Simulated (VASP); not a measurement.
Wanted: the native input for a VASP 6.6.1 run.

```yaml
Task: single point
Functional: PBEsol
Potentials_or_basis: VASP PAW PBE potentials, release 64 (La, Lu, Al)
Cutoff: 520 eV
k_mesh: 6 × 6 × 6
Occupations: methfessel-paxton, width 0.3 eV
Spin: no spin polarisation
Dipole_correction: no
Further_INCAR_settings: ALGO = Normal; EDIFF = 1e-06; NBANDS = 33
```

The structure of LaLuAl4 lies in POSCAR:

```
LaLuAl4
1.0
    5.6371230000      0.0000000000      0.0000000000
    2.8185615000      4.8818917223      0.0000000000
    2.8185615000      1.6272972408      4.6026916558
La Lu Al
1 1 4
Direct
    0.7500000000      0.7500000000      0.7500000000
    0.0000000000      0.0000000000      0.0000000000
    0.3748790000      0.3748790000      0.3748790000
    0.8753640000      0.3748790000      0.3748790000
    0.3748790000      0.3748790000      0.8753640000
    0.3748790000      0.8753640000      0.3748790000
```

These files were run (other wordings do the same):

INCAR

```
ALGO = Normal
EDIFF = 1E-6
ENCUT = 520
GGA = PS
ISIF = 2
ISMEAR = 1
LASPH = True
LCHARG = True
LELF = True
LREAL = False
LVHAR = True
LWAVE = False
NBANDS = 33
NELM = 80
PREC = Accurate
SIGMA = 0.3
```

KPOINTS

```
k-points
0
Gamma
  6 6 6
```

Potentials or basis: VASP PAW PBE potentials, release 64 (La, Lu, Al).

Command:

```console
$ cat potpaw_PBE.64/La/POTCAR potpaw_PBE.64/Lu/POTCAR potpaw_PBE.64/Al/POTCAR > POTCAR
$ mpirun -np 1 vasp_std > vasp.out
```

Results of the run:

```yaml
Pressure: -2.3 GPa
Largest_force: 0.011 eV/Å
Band_gap_on_the_k_mesh: zero (bands 24 and 25 overlap by 2.75 eV)
```

Caveat: so wide a smearing shifts energies and pressures; the PAW data sets were made with another functional, which shifts forces and pressure a little; spin-orbit coupling is left out, which moves the levels of the heavy elements.

It took 4.1 min on 1 thread of AMD EPYC 7R13, with other jobs on the host, peak memory 0.28 GiB.
